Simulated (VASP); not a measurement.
# LaP (base) (Fm-3m) in VASP: notebook, part 2 of 2

VASP 6.6.1.

### Step 5. Relaxation of cell and atoms, PBEsol, target pressure 20 GPa, at which the enthalpy is minimised

This run uses another cell than the first one, of 27.34 Å³/atom, 1.228 times its volume.

INCAR

```
SYSTEM = LaP
ALGO = Normal
EDIFF = 1E-7
EDIFFG = -0.002
ENCUT = 600
GGA = PS
IBRION = 2
ISIF = 3
ISMEAR = 0
LASPH = .TRUE.
LCHARG = .FALSE.
LREAL = .FALSE.
LWAVE = .FALSE.
NELM = 100
NSW = 100
PREC = Accurate
PSTRESS = 200.0
SIGMA = 0.1
```

KPOINTS

```
k-points
0
G
  12 12 12
  0 0 0
```

POSCAR

```
LaP
1.0
    0.0000000000      3.0125000000      3.0125000000
    3.0125000000      0.0000000000      3.0125000000
    3.0125000000      3.0125000000      0.0000000000
La P
1 1
Direct
    0.0000000000      0.0000000000      0.0000000000
    0.5000000000      0.5000000000      0.5000000000
```

Potentials or basis: VASP PAW PBE potentials, release 64 (La, P).

Run with:

```
$ cat potpaw_PBE.64/La/POTCAR potpaw_PBE.64/P/POTCAR > POTCAR
$ mpirun -np 1 vasp_std > vasp.out
```

OUTCAR:

```text
SYSTEM = LaP
   EDIFF = 1E-7
   EDIFFG = -0.002
   ENCUT = 600
   GGA = PS
   IBRION = 2
   ISIF = 3
   ISMEAR = 0
   LASPH = .TRUE.
   LREAL = .FALSE.
   NELM = 100
   NSW = 100
   PREC = Accurate
   PSTRESS = 200.0

 ion  position               nearest neighbor table
   1  0.000  0.000  0.000-   2 3.01   2 3.01   2 3.01   2 3.01   2 3.01   2 3.01
   2  0.500  0.500  0.500-   1 3.01   1 3.01   1 3.01   1 3.01   1 3.01   1 3.01

  LATTYP: Found a face centered cubic cell.
 ALAT       =     6.0250000000

  Lattice vectors:

 A1 = (   0.0000000000,   3.0125000000,   3.0125000000)
 A2 = (   3.0125000000,   0.0000000000,   3.0125000000)
 A3 = (   3.0125000000,   3.0125000000,   0.0000000000)

[... 175 lines left out ...]
  free energy    TOTEN  =       -14.22118327 eV

  energy without entropy =      -14.22044245  energy(sigma->0) =      -14.22081286

 E-fermi :   6.3740     XC(G=0):  -9.8507

 val. band max:        6.3541117730   @ k =   0.0833   0.0833   0.0000
 cond. band min:       6.4691396746   @ k =   0.0000   0.0000   0.0000
 fundamental gap:      0.1150279016
 Fermi energy:         6.3739591827
[... 838 lines left out ...]
  energy  without entropy=      -13.9008572687  energy(sigma->0) =      -13.90140515

  enthalpy is  TOTEN    =        -8.1742066492 eV   P V=        5.7277463867

[... ionic steps 4 to 13 ...]

--------------------------------------- Ionic step       14  -------------------------------------------

 number of electron      15.9999999 magnetization

------------------------ aborting loop because EDIFF is reached ----------------------------------------
[... 71 lines left out ...]
--------------------------------------- Ionic step       16  -------------------------------------------

 number of electron      15.9999999 magnetization

 Free energy of the ion-electron system (eV)
  ---------------------------------------------------
  ext. energy  EPLUGINS =         0.00000000
  ---------------------------------------------------
  free energy    TOTEN  =       -13.74965723 eV

  energy without entropy =      -13.74840692  energy(sigma->0) =      -13.74903207

 E-fermi :   8.5048     XC(G=0): -10.7544

 val. band max:        8.4135393334   @ k =   0.0833   0.0833   0.0000
 cond. band min:       8.5272821742   @ k =   0.4167   0.4167   0.0000
 fundamental gap:      0.1137428409
 Fermi energy:         8.5047926159
[... 393 lines left out ...]
  energy  without entropy=      -13.7484069155  energy(sigma->0) =      -13.74903207

  enthalpy is  TOTEN    =        -8.1925950807 eV   P V=        5.5570621452

 reached required accuracy - stopping structural energy minimisation
```

It took 6.8 min on 1 thread of Intel Xeon Platinum 8488C (Sapphire Rapids), shared host; peak memory 0.28 GiB.

Results:

| Property | Result |
| --- | --- |
| Free energy | -13.7497 eV |
| Relaxed volume | 22.26 Å³/atom |
| Relaxed cell | a = 3.978 Å, b = 3.978 Å, c = 3.978 Å, α = 60.00°, β = 60.00°, γ = 60.00° |
| Space group after relaxing (to 0.05 Å) | Fm-3m (No. 225) |
| Energy change on relaxing (the enthalpy is what falls) | +235.8 meV/atom |
| Ionic steps | 16 |
| Pressure after relaxing | 20.0 GPa |
| Band gap on the k mesh | none (metal or under the smearing width) |

The path:
```
step  energy change (eV)  largest force (eV/Å)  pressure (GPa)  volume (Å³)
   1              0.0000                0.0000           -1.77        54.68
   2              5.5590                0.0000          112.50        30.23
   3              0.3192                0.0000           15.77        45.88
   4              0.4447                0.0000           19.31        44.74
   5              0.4711                0.0000           19.87        44.52
   6              0.4951                0.0000           20.67        44.33
   7              0.4307                0.0000           18.92        44.85
   8              0.4711                0.0000           19.96        44.52
   9              0.4725                0.0000           20.04        44.51
  10              0.4718                0.0000           20.03        44.51
  11              0.4717                0.0000           20.03        44.52
  12              0.4715                0.0000           19.94        44.52
  13              0.4715                0.0000           19.93        44.52
  14              0.4715                0.0000           19.95        44.52
  15              0.4715                0.0000           19.98        44.52
  16              0.4715                0.0000           20.00        44.52
```

Final structure:
```cif
data_structure
_symmetry_space_group_name_H-M 'P 1'
_symmetry_Int_Tables_number 1
_cell_length_a 3.9781
_cell_length_b 3.9781
_cell_length_c 3.9781
_cell_angle_alpha 60.000
_cell_angle_beta 60.000
_cell_angle_gamma 60.000
_cell_volume 44.52
loop_
_atom_site_label
_atom_site_type_symbol
_atom_site_fract_x
_atom_site_fract_y
_atom_site_fract_z
_atom_site_occupancy
La1 La 0.00000 0.00000 0.00000 1
P1 P 0.50000 0.50000 0.50000 1
```

Levels at points of the mesh, in eV from the Fermi level:
| k point | band 6 | band 7 | band 8 | band 9 | band 10 | band 11 |
| --- | --- | --- | --- | --- | --- | --- |
| (0.00, 0.00, 0.00) | 0.05 | 0.05 | 0.05 | 1.54 | 1.54 | 1.54 |
| (0.50, 0.00, 0.00) | -3.68 | -2.25 | -2.25 | 2.91 | 3.46 | 3.46 |
| (0.50, 0.50, 0.00) | -0.83 | -0.37 | 0.09 | 0.09 | 3.76 | 3.80 |

Caveat: the cell is relaxed towards a set pressure, so the enthalpy falls and the energy may rise; the volume moved by over 15 % at a fixed basis, so the end points are rough; the PAW data sets were made with another functional, which shifts forces and pressure a little. Spin-orbit coupling is left out, which matters for the levels of La.

### Step 6. Overview

| task | cell | k mesh | cutoff (eV) | target pressure | gap on the mesh (eV) | pressure (GPa) |
| --- | --- | --- | --- | --- | --- | --- |
| single point | Fm-3m, 22.27 Å³/atom | 14 × 14 × 14 | 520 | - | none | 19.9 |
| relaxation of cell and atoms | relaxed to 20 GPa | 14 × 14 × 14 | 600 | 20 GPa | none | 20.0 |
| single point | Fm-3m, 22.27 Å³/atom | 12 × 12 × 12 | 520 | - | none | 19.9 |
| relaxation of cell and atoms | relaxed to 20 GPa | 12 × 12 × 12 | 600 | 20 GPa | none | 20.0 |

Alike in all rows: level PBEsol; potentials or basis VASP PAW PBE potentials, release 64 (La, P); no spin polarisation; smearing gaussian 0.1 eV.

Caveats: so large a pressure means that the cell lies far from this level's equilibrium, or that cutoff or potentials fall short (some runs); the potentials were made for another functional, which shifts forces and pressure (some runs); the cell is relaxed towards a set pressure, so the enthalpy falls and the energy may rise (some runs); the PAW data sets were made with another functional, which shifts forces and pressure a little (some runs); the volume moved by over 15 % at a fixed basis, so the end points are rough (some runs).

Absolute energies hang on the potentials; compare differences alone.
